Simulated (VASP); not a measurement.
# CuF2: the relaxed cell at several levels

Aim: relax CuF2 at several levels and hold each cell against experiment. The levels: PBEsol, LDA, PBE, r2SCAN and PBEsol + D3(BJ). The start is a cell from a database of measured crystal structures.

Method: PBEsol, no spin polarisation; plane waves and PAW (Cu, F), in the first sound run; inputs show where later runs differ, in VASP 6.6.1.

This is a report of a sequence of runs, with most program output left out.

## 1. Starting point

Before any relaxation, the start is as follows. Symmetry: P2_1/c, No. 14, monoclinic system. The conventional cell has a = 3.309 Å, b = 4.569 Å, c = 5.362 Å, α = 90.00°, β = 121.11°, γ = 90.00°. Nearest to Cu lie 6 F at 1.92 to 2.31 Å. F has 3 Cu at 1.92 to 2.31 Å nearest. Farther neighbours and most contacts between anions are not listed.

## 2. Relaxation with PBEsol

Properties are meant for the cell that this level of theory prefers, so cell and atoms are relaxed first (ISIF = 3) until forces and stress are small; EDIFFG sets the threshold. PBEsol restores the gradient expansion of exchange and is tuned for the cells of solids.

INCAR

```
SYSTEM = CuF2
PREC = Accurate
ENCUT = 560
EDIFF = 1E-06
NELM = 100
ISMEAR = -1
SIGMA = 0.05
LREAL = .FALSE.
ALGO = Normal
GGA = PS
NBANDS = 31
LASPH = .TRUE.
LORBIT = 11
LWAVE = .FALSE.
LCHARG = .FALSE.
KPAR = 2
IBRION = 2
NSW = 60
ISIF = 3
EDIFFG = -0.01
```

POSCAR

```
CuF2
1.0
    3.3090000000      0.0000000000      0.0000000000
    0.0000000000      4.5690000000      0.0000000000
   -2.7704530009      0.0000000000      4.5908206423
Cu F
2 4
Direct
    0.0000000000      0.0000000000      0.0000000000
    0.0000000000      0.5000000000      0.5000000000
    0.2558000000      0.2968000000      0.2951000000
    0.7442000000      0.7968000000      0.2049000000
    0.7442000000      0.7032000000      0.7049000000
    0.2558000000      0.2032000000      0.7951000000
```

KPOINTS

```
Automatic mesh
0
Gamma
7 4 4
0 0 0
```

Potentials, in the order of the species: Cu and F (PBE family, release 64).

Run with:

```
mpirun -np 2 vasp_std
```

Wall time 10 min (2 MPI ranks of Intel Xeon Platinum 8488C (Sapphire Rapids), shared host); peak memory 0.5 GiB.

This run has no spin polarisation, although Cu can carry a moment. The k-mesh is coarse for a metal. The PAW data sets were made with PBE, which is usual practice but a small mismatch for other functionals. Oxides and halides of Cu are often magnetic insulators, and a metal at this level, without U or exact exchange, may be an artefact. The run keeps the 4 symmetry operations of its start, so it cannot find a distortion of lower symmetry.

Relaxation path (22 of 23):

```tsv
step	energy less that of the first step (eV)	largest force (eV/Å)	pressure (GPa)	volume (Å³)
1	0.0000	0.0635	-1.81	69.41
2	-0.0086	0.0219	0.36	68.10
3	-0.0086	0.0202	0.33	68.17
4	-0.0115	0.0263	0.30	68.11
5	-0.0179	0.0464	0.16	67.95
6	-0.0192	0.0886	0.17	67.56
7	-0.0205	0.0715	0.18	67.73
8	-0.0221	0.0272	-0.59	67.98
9	-0.0221	0.0293	-0.53	67.96
10	-0.0233	0.0339	-0.10	67.67
11	-0.0235	0.0390	-0.03	67.56
13	-0.0236	0.0444	0.13	67.46
14	-0.0242	0.0326	0.07	67.43
15	-0.0246	0.0222	0.01	67.40
16	-0.0248	0.0048	-0.08	67.34
17	-0.0248	0.0118	-0.08	67.36
18	-0.0251	0.0085	0.07	67.24
19	-0.0252	0.0134	0.26	67.09
20	-0.0254	0.0125	0.16	67.11
21	-0.0256	0.0145	-0.06	67.17
22	-0.0256	0.0148	-0.08	67.15
23	-0.0257	0.0053	0.01	67.09
```

```tsv
cell as run	before	after	change
a (Å)	3.309	3.145	-4.9 %
b (Å)	4.569	4.624	+1.2 %
c (Å)	5.362	5.436	+1.4 %
β (°)	121.11	121.96	+0.7 %
volume (Å³/atom)	11.57	11.18	-3.3 %
```

The atoms that moved most (Å, as changes of fractional coordinates times the final cell):

```tsv
atom	dx	dy	dz	length
F6	0.037	0.008	-0.002	0.038
F5	-0.037	0.008	0.002	0.038
F4	-0.037	-0.008	0.002	0.038
F3	0.037	-0.008	-0.002	0.038
```

The relaxed structure:

```
Cu F
1.0
     3.14425    0.00000   -0.08471
     0.00000    4.62440    0.00000
    -2.75190    0.00000    4.68809
Cu F
2 4
Cartesian
  0.0000 0.0000 0.0000
  -1.3760 2.3122 2.3440
  0.0287 1.3643 1.3595
  1.7396 3.6765 0.8999
  0.3636 3.2601 3.2439
  -1.3472 0.9479 3.7035
```

This step gave:

* electrons: 50
* bands: 31
* irreducible k-points: 45
* symmetry operations: 4
* free energy (TOTEN): -25.17 eV
* energy at zero smearing: -25.15 eV
* Fermi energy: 1.746 eV
* pressure: 0.005461 GPa
* metallic: yes
* SCF cycles over all ionic steps: 155

It ends with a largest force of 0.005 eV/Å and a pressure of 0.01 GPa. The volume lies -3.3 % from that of the database's start, which holds the thermal and zero-point expansion of its experiment. The conventional cell has a = 3.145, b = 4.624 and c = 5.436 Å.

## 3. Relaxation with LDA

This step: LDA, no spin polarisation; plane waves and PAW (Cu, F) (VASP 6.6.1).

LDA, the lowest rung, knows the local density alone.

INCAR, as its differences from that of step 2:

```diff
@@ -9,3 +9,3 @@
 ALGO = Normal
-GGA = PS
+GGA = CA
 NBANDS = 31
```

POSCAR is that of step 2.

KPOINTS is that of step 2.

Run with:

```
mpirun -np 2 vasp_std
```

Run time: 12 min. Hardware: 2 MPI ranks; peak memory 0.46 GiB; 24 min of CPU time.

The PAW data sets were made with PBE, though LDA sets exist; this is a small mismatch. After so large a change of volume the plane waves of the start cell no longer fit, so the final stress carries a basis-set error.

Step by step (22 of 24):

```tsv
step	energy less that of the first step (eV)	largest force (eV/Å)	pressure (GPa)	volume (Å³)
1	0.0000	0.1542	-7.76	69.41
2	-0.0958	0.1603	3.01	63.93
3	-0.1087	0.0714	-0.10	65.27
4	-0.1159	0.0677	-0.16	65.08
5	-0.1328	0.0672	0.03	64.50
6	-0.1458	0.0895	1.25	63.26
8	-0.1496	0.0661	-0.28	63.85
9	-0.1521	0.0559	-0.19	63.77
10	-0.1547	0.0463	0.03	63.61
11	-0.1550	0.0445	0.25	63.53
12	-0.1557	0.0078	-0.49	63.79
13	-0.1557	0.0157	-0.30	63.73
14	-0.1563	0.0214	0.16	63.49
15	-0.1563	0.0204	0.12	63.51
16	-0.1567	0.0193	-0.02	63.54
17	-0.1568	0.0196	-0.11	63.56
19	-0.1571	0.0139	-0.06	63.49
20	-0.1571	0.0106	0.02	63.45
21	-0.1571	0.0047	0.21	63.36
22	-0.1571	0.0089	0.06	63.42
23	-0.1572	0.0040	0.04	63.44
24	-0.1572	0.0098	-0.07	63.48
```

```tsv
cell as run	before	after	change
a (Å)	3.309	3.068	-7.3 %
b (Å)	4.569	4.544	-0.5 %
c (Å)	5.362	5.432	+1.3 %
β (°)	121.11	123.04	+1.6 %
volume (Å³/atom)	11.57	10.58	-8.5 %
```

The atoms that moved most (Å, as changes of fractional coordinates times the final cell):

```tsv
atom	dx	dy	dz	length
F6	0.086	0.000	-0.002	0.086
F5	-0.086	0.000	0.002	0.086
F4	-0.086	0.000	0.002	0.086
F3	0.086	0.000	-0.002	0.086
```

The relaxed structure:

```xyz
6
Lattice="3.0647 0.0000 -0.1371 0.0000 4.5444 0.0000 -2.7556 0.0000 4.6814" Properties=species:S:1:pos:R:3 pbc="T T T"
Cu    0.0000    0.0000    0.0000
Cu   -1.3778    2.2722    2.3407
F     0.0564    1.3484    1.3449
F     1.6305    3.6206    0.8587
F     0.2527    3.1961    3.1994
F    -1.3214    0.9239    3.6855
```

Numbers from this step:

```
free energy (TOTEN)             : -27.78 eV
energy at zero smearing         : -27.75 eV
Fermi energy                    : 2.102 eV
pressure                        : -0.07006 GPa
SCF cycles over all ionic steps : 167
```

It ends at 10.58 Å³/atom, -8.5 % from the start, with -0.07 GPa left. The conventional cell has a = 3.068, b = 4.544 and c = 5.432 Å.

## 4. Relaxation with PBE

This step: PBE, no spin polarisation; plane waves and PAW (Cu, F) (VASP 6.6.1).

PBE, the usual starting point, adds the gradient of the density.

INCAR, as its differences from that of step 3:

```diff
@@ -9,3 +9,3 @@
 ALGO = Normal
-GGA = CA
+GGA = PE
 NBANDS = 31
```

POSCAR is that of step 3.

KPOINTS is that of step 3.

Run with:

```
mpirun -np 2 vasp_std
```

Run time: 7.2 min. Hardware: 2 MPI ranks; peak memory 0.5 GiB.

Step by step:

```tsv
step	energy less that of the first step (eV)	largest force (eV/Å)	pressure (GPa)	volume (Å³)
1	0.0000	0.0315	4.05	69.41
2	-0.0308	0.0964	-0.77	72.39
3	-0.0320	0.0788	-0.03	71.88
4	-0.0341	0.0709	-0.03	71.95
5	-0.0384	0.0552	0.02	72.15
6	-0.0373	0.0736	0.07	72.53
7	-0.0395	0.0539	0.03	72.31
8	-0.0406	0.0206	-0.07	72.41
9	-0.0407	0.0176	-0.10	72.47
10	-0.0409	0.0128	0.23	72.32
11	-0.0409	0.0135	0.16	72.36
12	-0.0411	0.0113	0.13	72.42
13	-0.0414	0.0048	0.06	72.60
```

```tsv
cell as run	before	after	change
a (Å)	3.309	3.310	+0.0 %
b (Å)	4.569	4.693	+2.7 %
c (Å)	5.362	5.419	+1.1 %
β (°)	121.11	120.43	-0.6 %
volume (Å³/atom)	11.57	12.10	+4.6 %
```

The atoms that moved most (Å, as changes of fractional coordinates times the final cell):

```tsv
atom	dx	dy	dz	length
F3	-0.033	-0.019	-0.013	0.040
F6	-0.033	0.019	-0.013	0.040
F4	0.033	-0.019	0.013	0.040
F5	0.033	0.019	0.013	0.040
```

Final coordinates:

```xyz
6
Lattice="3.3100 0.0000 0.0093 0.0000 4.6935 0.0000 -2.7578 0.0000 4.6651" Properties=species:S:1:pos:R:3 pbc="T T T"
Cu    0.0000    0.0000    0.0000
Cu   -1.3789    2.3467    2.3326
F     0.0001    1.3741    1.3658
F     1.9310    3.7208    0.9761
F     0.5521    3.3194    3.3087
F    -1.3788    0.9727    3.6984
```

It ends at 12.10 Å³/atom, +4.6 % from the start, with 0.06 GPa left. The conventional cell has a = 3.310, b = 4.693 and c = 5.419 Å.

## 5. Relaxation with r2SCAN

This step: r2SCAN, no spin polarisation; plane waves and PAW (Cu, F) (VASP 6.6.1).

r2SCAN adds the kinetic-energy density, costs more than a GGA and is run with LASPH.

INCAR, as its differences from that of step 4:

```diff
@@ -9,5 +9,5 @@
 ALGO = Normal
-GGA = PE
+METAGGA = R2SCAN
+LASPH = .TRUE.
 NBANDS = 31
-LASPH = .TRUE.
 LORBIT = 11
```

POSCAR is that of step 4.

KPOINTS is that of step 4.

Run with:

```
mpirun -np 2 vasp_std
```

It took 21 min on 2 MPI ranks; peak memory 0.52 GiB.

Relaxation path:

```tsv
step	energy less that of the first step (eV)	largest force (eV/Å)	pressure (GPa)	volume (Å³)
1	0.0000	0.1158	-2.01	69.41
2	-0.0093	0.0386	0.67	67.96
3	-0.0096	0.0476	0.18	68.17
4	-0.0120	0.0376	0.14	68.15
5	-0.0163	0.0112	0.05	68.10
6	-0.0148	0.0498	-0.14	67.97
7	-0.0173	0.0178	0.00	68.06
8	-0.0183	0.0110	-0.03	68.05
9	-0.0186	0.0212	-0.01	68.05
10	-0.0186	0.0254	-0.04	68.05
11	-0.0189	0.0066	0.08	67.99
```

```tsv
cell as run	before	after	change
a (Å)	3.309	3.212	-2.9 %
b (Å)	4.569	4.611	+0.9 %
c (Å)	5.362	5.376	+0.3 %
β (°)	121.11	121.36	+0.2 %
volume (Å³/atom)	11.57	11.33	-2.0 %
```

The atoms that moved most (Å, as changes of fractional coordinates times the final cell):

```tsv
atom	dx	dy	dz	length
F6	-0.013	0.015	-0.010	0.022
F3	-0.013	-0.015	-0.010	0.022
F5	0.013	0.015	0.010	0.022
F4	0.013	-0.015	0.010	0.022
```

Final coordinates:

```xyz
6
Lattice="3.2117 0.0000 -0.0386 0.0000 4.6107 0.0000 -2.7424 0.0000 4.6241" Properties=species:S:1:pos:R:3 pbc="T T T"
Cu    0.0000    0.0000    0.0000
Cu   -1.3712    2.3053    2.3121
F    -0.0012    1.3538    1.3443
F     1.8416    3.6592    0.9291
F     0.4704    3.2568    3.2412
F    -1.3724    0.9515    3.6564
```

It ends at 11.33 Å³/atom, -2.0 % from the start, with 0.08 GPa left. The conventional cell has a = 3.212, b = 4.611 and c = 5.376 Å.

## 6. Relaxation with PBEsol + D3(BJ)

This step: PBEsol with D3(BJ), no spin polarisation; plane waves and PAW (Cu, F) (VASP 6.6.1).

A dispersion term adds the long-range attraction that semilocal functionals lack. D3 with Becke-Johnson damping keeps a finite attraction at short range.

INCAR, as its differences from that of step 5:

```diff
@@ -9,5 +9,6 @@
 ALGO = Normal
-METAGGA = R2SCAN
+GGA = PS
+IVDW = 12
+NBANDS = 31
 LASPH = .TRUE.
-NBANDS = 31
 LORBIT = 11
```

POSCAR is that of step 5.

KPOINTS is that of step 5.

Run with:

```
mpirun -np 2 vasp_std
```

Elapsed: 8.7 min, on 2 MPI ranks; peak memory 0.52 GiB.

It ends at 10.96 Å³/atom, -5.3 % from the start, with -0.07 GPa left. The conventional cell has a = 3.105, b = 4.605 and c = 5.461 Å. Against plain PBEsol, the dispersion term moves a by -1.3 %, b by -0.4 % and c by +0.5 %.

## 7. The cells as a table

This step: relaxed cells at several levels; plane waves and PAW (VASP 6.6.1).

Derived from the runs above.

Lengths are those of the conventional cell; cost is the wall time of each run, as given at its step, times its ranks, without the set-up around it. Results by level, by row:

```tsv
level	volume (Å³/atom)	change from the start (%)	a (Å)	b (Å)	c (Å)	cost (core minutes)
PBEsol	11.18	-3.3	3.145	4.624	5.436	20.1
LDA	10.58	-8.5	3.068	4.544	5.432	23.9
PBE	12.1	4.6	3.31	4.693	5.419	14.3
r2SCAN	11.33	-2	3.212	4.611	5.376	41.1
PBEsol + D3(BJ)	10.96	-5.3	3.105	4.605	5.461	17.3
```

## 8. Outcome

```
volume, PBEsol          : 11.18 Å³/atom
volume, LDA             : 10.58 Å³/atom
volume, PBE             : 12.10 Å³/atom
volume, r2SCAN          : 11.33 Å³/atom
volume, PBEsol + D3(BJ) : 10.96 Å³/atom
```

**Reading.** For CuF2 the levels give volumes between 10.58 Å³/atom (LDA) and 12.10 Å³/atom (PBE), a spread of 14.4 %, while the cost of the finished runs spans a factor of 2.9. Against the volume of the start, a cell from experiment, r2SCAN comes nearest (-2.0 %) and LDA lies farthest (-8.5 %); thermal expansion is in that cell alone. The costs hold the number of ionic steps as well as the price of the functional. Against the listed lengths the levels give a from -7.3 % to under 0.05 %, b from -0.5 % to +2.7 % and c from +0.3 % to +1.9 %. Adding D3(BJ) to PBEsol changes the volume by -2.0 % (a by -1.3 %, b by -0.4 % and c by +0.5 %). Within 0.02 Å all end in space group P2_1/c; the runs can't lower the symmetry of the start. The k-sampling is coarse for a metal, so the Fermi level, pressures and the shape of the cell carry errors. Magnetism was not tested. Each is a single relaxation on the plane waves of the start cell, so larger changes of volume carry a basis-set error that was not tested here. Zero-point and thermal expansion are not included.

[Lines on the potential files, build, host, timing and source positions are cut from VASP's logs without a mark.]

[Logs are printed without paths, hosts, clocks, repeated set-up lines and the standing remarks that a program may print on its own settings, such as how far it seeks lower states.]

[Hosts, paths, dates, database ids (printed as entryN), source tags and the programs' standing remarks are cut or masked in the printed files.]

[A measured line is paired with the nearest computed mode of its activity, which favours agreement.]

[In band tables of VASP the shares of atoms and orbitals are scaled to a sum of 1 inside the atoms' spheres.]
